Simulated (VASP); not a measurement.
# VN: structure and properties in VASP, part 3 of 8

Aim: relax VN, then compute properties on the relaxed cell. Left out of this account: 1 further run (relaxation: a spoilt try). The start is a computed cell from the Materials Project.

VASP 6.6.1, plane waves and PAW; the level of theory is named at each step.

So far. Step 2 (Magnetic order: ferromagnetic): The moments fall under 0.1 μB, and the mesh shows no gap. Step 3 (Magnetic order: antiferromagnetic, q = (0, 0, 1/2)): The energy lies +0.0 meV an atom from the first pattern, a difference of sampling, since both runs hold the same state. The moments fall under 0.1 μB, and the mesh shows no gap.

### 4. Magnetic order: antiferromagnetic, q = (1/2, 1/2, 1/2)

Level of this step: LDA, DFT+U (V d 3 eV), spin-polarised from an antiferromagnetic start; plane waves and PAW (V_sv, N) (VASP).

Next, a pattern with opposite moments, which needs a doubled cell; q is given in the reciprocal vectors of the primitive cell.

INCAR

```
SYSTEM = VN
PREC = Accurate
ENCUT = 520
EDIFF = 1E-06
NELM = 100
ISMEAR = 0
SIGMA = 0.05
LREAL = .FALSE.
ALGO = Normal
GGA = CA
NBANDS = 26
ISPIN = 2
MAGMOM = 2 -2 0 0
LDAU = .TRUE.
LDAUTYPE = 2
LDAUL = 2 -1
LDAUU = 3 0
LDAUJ = 0 0
LDAUPRINT = 1
LASPH = .TRUE.
LMAXMIX = 4
LORBIT = 11
LWAVE = .FALSE.
LCHARG = .FALSE.
KPAR = 4
ISIF = 2
```

POSCAR

```
VN
1.0
    5.4677923318      0.0000000000      0.0000000000
    1.3669480829      2.3676235310      0.0000000000
    2.7338961659      0.0000000000      2.6413502300
V N
2 2
Direct
    0.1666666700      0.3333333300      0.0000000000
    0.6666666700      0.3333333300      0.0000000000
    0.5833333300      0.6666666700      0.5000000000
    0.0833333300      0.6666666700      0.5000000000
```

KPOINTS

```
Automatic mesh
0
Gamma
9 9 9
0 0 0
```

Potentials, in the order of the species: V_sv and N (LDA family, release 64).

Started as:

```console
mpirun -np 4 vasp_std
```

Output:

```text
[... set-up lines as in an earlier step ...]
 entering main loop
       N       E                     dE             d eps       ncg     rms          rms(c)
DAV:   1     0.463652019429E+03    0.46365E+03   -0.20991E+04 13024   0.159E+03
DAV:   2    -0.141742509593E+02   -0.47783E+03   -0.46094E+03 13212   0.511E+02
DAV:   3    -0.466304023223E+02   -0.32456E+02   -0.31762E+02 14338   0.138E+02
DAV:   4    -0.473706351329E+02   -0.74023E+00   -0.73820E+00 14670   0.194E+01
DAV:   5    -0.473779708008E+02   -0.73357E-02   -0.73324E-02 14820   0.206E+00    0.451E+01
DAV:   6    -0.389608693971E+02    0.84171E+01   -0.56166E+01 16088   0.741E+01    0.131E+01
DAV:   7    -0.376114877509E+02    0.13494E+01   -0.13577E+01 14408   0.386E+01    0.139E+01
DAV:   8    -0.373313732138E+02    0.28011E+00   -0.14848E+00 13214   0.109E+01    0.358E+00
DAV:   9    -0.373404762145E+02   -0.91030E-02   -0.14246E-01 14426   0.362E+00    0.138E+00
DAV:  10    -0.373317093233E+02    0.87669E-02   -0.33228E-02 13326   0.208E+00    0.508E-01
DAV:  11    -0.373312505010E+02    0.45882E-03   -0.55799E-03 14226   0.706E-01    0.262E-01
DAV:  12    -0.373312099594E+02    0.40542E-04   -0.31905E-03 15300   0.380E-01    0.105E-01
DAV:  13    -0.373312258351E+02   -0.15876E-04   -0.52694E-04 15380   0.183E-01    0.615E-02
DAV:  14    -0.373312367003E+02   -0.10865E-04   -0.25144E-04 15372   0.105E-01    0.188E-02
DAV:  15    -0.373312418932E+02   -0.51929E-05   -0.46050E-05 13242   0.364E-02    0.119E-02
DAV:  16    -0.373312448036E+02   -0.29104E-05   -0.32819E-05 12994   0.293E-02    0.120E-02
DAV:  17    -0.373312456956E+02   -0.89193E-06   -0.23053E-05 11116   0.248E-02    0.396E-03
DAV:  18    -0.373312456655E+02    0.30105E-07   -0.11343E-06  6500   0.981E-03
   1 F= -.37331246E+02 E0= -.37330906E+02  d E =-.680011E-03  mag=     0.0000
```

Wall time 65 s (4 MPI ranks of AMD EPYC 7R43, shared host); peak memory 0.96 GiB; 4.3 min of CPU time.

From OUTCAR (step 4):

```text
  LATTYP: Found a body centered orthorhombic cell.
 ALAT       =     2.7338961659
 B/A-ratio  =     1.7320508076
 C/A-ratio  =     1.9322974025

 Subroutine GETGRP returns: Found  4 space group operations
 (whereof  4 operations were pure point group operations)

The static configuration has the point symmetry C_2v.

 Found    125 irreducible k-points:

   k-points           NKPTS =    125   k-points in BZ     NKDIM =    125   number of bands    NBANDS=     26

   dimension x,y,z NGX =    42 NGY =   20 NGZ =   28
   dimension x,y,z NGXF=    84 NGYF=   40 NGZF=   56

   ENCUT  =  520.0 eV  38.22 Ry    6.18 a.u.  10.17  5.08  7.07*2*pi/ulx,y,z

   NELECT =      36.0000    total number of electrons

atom =   1  type =  1  l = 2

 onsite density matrix

spin component  1

  0.3392  0.0000  0.0000  0.0000  0.0008
  0.0000  0.2584 -0.0000  0.0001 -0.0000
  0.0000 -0.0000  0.3877  0.0000 -0.0000
  0.0000  0.0001  0.0000  0.2583  0.0000
  0.0008 -0.0000 -0.0000  0.0000  0.3401

spin component  2

  0.3391  0.0000 -0.0000  0.0000  0.0008
  0.0000  0.2584 -0.0000  0.0001 -0.0000
 -0.0000 -0.0000  0.3876  0.0000  0.0000
  0.0000  0.0001  0.0000  0.2583  0.0000
  0.0008 -0.0000  0.0000  0.0000  0.3400

 occupancies and eigenvectors

  o =  0.2583  v =  0.0000  0.0000  0.0000  0.0000  0.0000  0.0000 -0.5000 -0.0000  0.8660 -0.0000      0.0000  0.0000  0.0000  0.0000  0.0000  0.0000  0.0000  0.0000  0.0000  0.0000
  o =  0.2583  v =  0.0000 -0.5000 -0.0000  0.8660  0.0000  0.0000  0.0000  0.0000  0.0000  0.0000      0.0000  0.0000  0.0000  0.0000  0.0000  0.0000  0.0000  0.0000  0.0000  0.0000
  o =  0.2584  v =  0.0000  0.0000  0.0000  0.0000  0.0000  0.0000 -0.8660  0.0000 -0.5000 -0.0000      0.0000  0.0000  0.0000  0.0000  0.0000  0.0000  0.0000  0.0000  0.0000  0.0000
  o =  0.2584  v =  0.0000 -0.8660  0.0000 -0.5000  0.0000  0.0000  0.0000  0.0000  0.0000  0.0000      0.0000  0.0000  0.0000  0.0000  0.0000  0.0000  0.0000  0.0000  0.0000  0.0000
  o =  0.3386  v =  0.0000  0.0000  0.0000  0.0000  0.0000 -0.8660 -0.0000 -0.0005  0.0000  0.5000      0.0000  0.0000  0.0000  0.0000  0.0000  0.0000  0.0000  0.0000  0.0000  0.0000
  o =  0.3387  v = -0.8660  0.0000  0.0002  0.0000  0.5000  0.0000  0.0000  0.0000  0.0000  0.0000      0.0000  0.0000  0.0000  0.0000  0.0000  0.0000  0.0000  0.0000  0.0000  0.0000
  o =  0.3404  v =  0.0000  0.0000  0.0000  0.0000  0.0000 -0.5000  0.0000  0.0000 -0.0000 -0.8660      0.0000  0.0000  0.0000  0.0000  0.0000  0.0000  0.0000  0.0000  0.0000  0.0000
  o =  0.3405  v = -0.5000 -0.0000  0.0000 -0.0000 -0.8660  0.0000  0.0000  0.0000  0.0000  0.0000      0.0000  0.0000  0.0000  0.0000  0.0000  0.0000  0.0000  0.0000  0.0000  0.0000
  o =  0.3876  v =  0.0000  0.0000  0.0000  0.0000  0.0000  0.0004  0.0000 -1.0000 -0.0000 -0.0003      0.0000  0.0000  0.0000  0.0000  0.0000  0.0000  0.0000  0.0000  0.0000  0.0000
  o =  0.3877  v = -0.0002  0.0000 -1.0000 -0.0000  0.0001  0.0000  0.0000  0.0000  0.0000  0.0000      0.0000  0.0000  0.0000  0.0000  0.0000  0.0000  0.0000  0.0000  0.0000  0.0000

atom =   2  type =  1  l = 2

 onsite density matrix

spin component  1

spin component  2

 occupancies and eigenvectors

  o =  0.2583  v =  0.0000 -0.5000 -0.0000  0.8660 -0.0000  0.0000  0.0000  0.0000  0.0000  0.0000      0.0000  0.0000  0.0000  0.0000  0.0000  0.0000  0.0000  0.0000  0.0000  0.0000
  o =  0.2583  v =  0.0000  0.0000  0.0000  0.0000  0.0000  0.0000 -0.5000 -0.0000  0.8660 -0.0000      0.0000  0.0000  0.0000  0.0000  0.0000  0.0000  0.0000  0.0000  0.0000  0.0000
  o =  0.2584  v =  0.0000 -0.8660  0.0000 -0.5000 -0.0000  0.0000  0.0000  0.0000  0.0000  0.0000      0.0000  0.0000  0.0000  0.0000  0.0000  0.0000  0.0000  0.0000  0.0000  0.0000
  o =  0.2584  v =  0.0000  0.0000  0.0000  0.0000  0.0000  0.0000 -0.8660  0.0000 -0.5000 -0.0000      0.0000  0.0000  0.0000  0.0000  0.0000  0.0000  0.0000  0.0000  0.0000  0.0000
  o =  0.3386  v = -0.8660 -0.0000 -0.0005  0.0000  0.5000  0.0000  0.0000  0.0000  0.0000  0.0000      0.0000  0.0000  0.0000  0.0000  0.0000  0.0000  0.0000  0.0000  0.0000  0.0000
  o =  0.3387  v =  0.0000  0.0000  0.0000  0.0000  0.0000 -0.8660 -0.0000  0.0002  0.0000  0.5000      0.0000  0.0000  0.0000  0.0000  0.0000  0.0000  0.0000  0.0000  0.0000  0.0000
  o =  0.3404  v = -0.5000  0.0000  0.0000 -0.0000 -0.8660  0.0000  0.0000  0.0000  0.0000  0.0000      0.0000  0.0000  0.0000  0.0000  0.0000  0.0000  0.0000  0.0000  0.0000  0.0000
  o =  0.3405  v =  0.0000  0.0000  0.0000  0.0000  0.0000 -0.5000  0.0000  0.0000 -0.0000 -0.8660      0.0000  0.0000  0.0000  0.0000  0.0000  0.0000  0.0000  0.0000  0.0000  0.0000
  o =  0.3876  v =  0.0004  0.0000 -1.0000 -0.0000 -0.0003  0.0000  0.0000  0.0000  0.0000  0.0000      0.0000  0.0000  0.0000  0.0000  0.0000  0.0000  0.0000  0.0000  0.0000  0.0000
  o =  0.3877  v =  0.0000  0.0000  0.0000  0.0000  0.0000 -0.0002  0.0000 -1.0000 -0.0000  0.0001      0.0000  0.0000  0.0000  0.0000  0.0000  0.0000  0.0000  0.0000  0.0000  0.0000

 E-fermi :  11.2291

 spin component 1
 k-point     1 :       0.0000    0.0000    0.0000
  band No.  band energies     occupation
    ...
     14       7.7190      1.00000
     15       7.7211      1.00000
     16       8.2875      1.00000
     17       9.5752      1.00000
     18      11.1727      0.94472
     19      13.2719      0.00000
     20      13.2722      0.00000
     21      13.6774      0.00000
     22      13.9924      0.00000
     23      14.6466      0.00000
    ...

 k-point     2 :       0.1111    0.0000    0.0000
  band No.  band energies     occupation
    ...
     14       7.5532      1.00000
     15       7.7832      1.00000
     16       8.0938      1.00000
     17       9.6752      1.00000
     18      11.0086      1.00000
     19      13.0965      0.00000
     20      13.2368      0.00000
     21      13.5652      0.00000
     22      13.8909      0.00000
     23      14.6475      0.00000
    ...

 k-point     3 :       0.2222    0.0000    0.0000
  band No.  band energies     occupation
    ...
     14       7.1618      1.00000
     15       7.5859      1.00000
     16       7.9449      1.00000
     17       9.8571      1.00000
     18      10.6604      1.00000
     19      12.6855      0.00000
     20      13.1830      0.00000
     21      13.2411      0.00000
     22      13.6194      0.00000
     23      14.6435      0.00000
    ...

 k-point     4 :       0.3333    0.0000   -0.0000
  band No.  band energies     occupation
    ...
     14       7.0180      1.00000
     15       7.4421      1.00000
     16       8.1024      1.00000
     17       9.9921      1.00000
     18      10.3549      1.00000
     19      12.2737      0.00000
     20      12.7730      0.00000
     21      13.1661      0.00000
     22      13.3467      0.00000
     23      14.6690      0.00000
    ...

  Total       -1.3131401     -1.2802545     -1.6212227      0.0284798      0.0000000      0.0000000
  in kB      -61.5277446    -59.9868763    -75.9630867      1.3344312      0.0000000      0.0000000
  external PRESSURE =     -65.8259025 kB  Pullay stress =       0.0000000 kB

  energy-cutoff  :      520.00
  volume of cell :       34.19
      direct lattice vectors                 reciprocal lattice vectors
     5.467792332  0.000000000  0.000000000     0.182889170 -0.105591111 -0.189297123
     1.366948083  2.367623531  0.000000000     0.000000000  0.422364446  0.000000000
     2.733896166  0.000000000  2.641350230     0.000000000  0.000000000  0.378594246

 POSITION                                       TOTAL-FORCE (eV/Angst)
 -----------------------------------------------------------------------------------
      1.36695      0.78921      0.00000         0.001577     -0.000910      0.000000
      4.10084      0.78921      0.00000         0.001577     -0.000910      0.000000
      5.46779      1.57842      1.32068        -0.001577      0.000910     -0.000000
      2.73390      1.57842      1.32068        -0.001577      0.000910     -0.000000
 -----------------------------------------------------------------------------------
    total drift:                               -0.000311      0.000271      0.000023

  FREE ENERGIE OF THE ION-ELECTRON SYSTEM (eV)
  ---------------------------------------------------
  free  energy   TOTEN  =       -37.3312456655 eV

  energy  without entropy=      -37.3305656547  energy(sigma->0) =      -37.33090566

 total charge
# of ion       s       p       d       tot
------------------------------------------
    1        2.280   6.337   3.128  11.745
    2        2.280   6.337   3.128  11.745
    3        1.235   2.486   0.000   3.720
    4        1.235   2.486   0.000   3.720
--------------------------------------------------
tot          7.030  17.645   6.256  30.932

 magnetization (x)
# of ion       s       p       d       tot
------------------------------------------
    1        0.000   0.000   0.000   0.000
    2       -0.000  -0.000  -0.000  -0.000
    3        0.000   0.000   0.000   0.000
    4        0.000   0.000   0.000   0.000
--------------------------------------------------
tot          0.000   0.000   0.000   0.000

[... 6 further parts left out ...]
```

This step gave:

```
SCF cycles           : 18
irreducible k-points : 125
symmetry operations  : 4
Fermi energy         : 11.23 eV
pressure             : -6.583 GPa
```

The energy lies +0.7 meV an atom from the first pattern, a difference of sampling, since both runs hold the same state. The moments fall under 0.1 μB, and the mesh shows no gap.

(Continued in part 4 of 8.)

[Lines on the potential files, build, host, timing and source positions are cut from VASP's logs without a mark.]

[Logs are printed without paths, hosts, clocks, repeated set-up lines and the standing remarks that a program may print on its own settings, such as how far it seeks lower states.]

[Hosts, paths, dates, database ids (printed as entryN), source tags and the programs' standing remarks are cut or masked in the printed files.]

[A measured line is paired with the nearest computed mode of its activity, which favours agreement.]

[In band tables of VASP the shares of atoms and orbitals are scaled to a sum of 1 inside the atoms' spheres.]
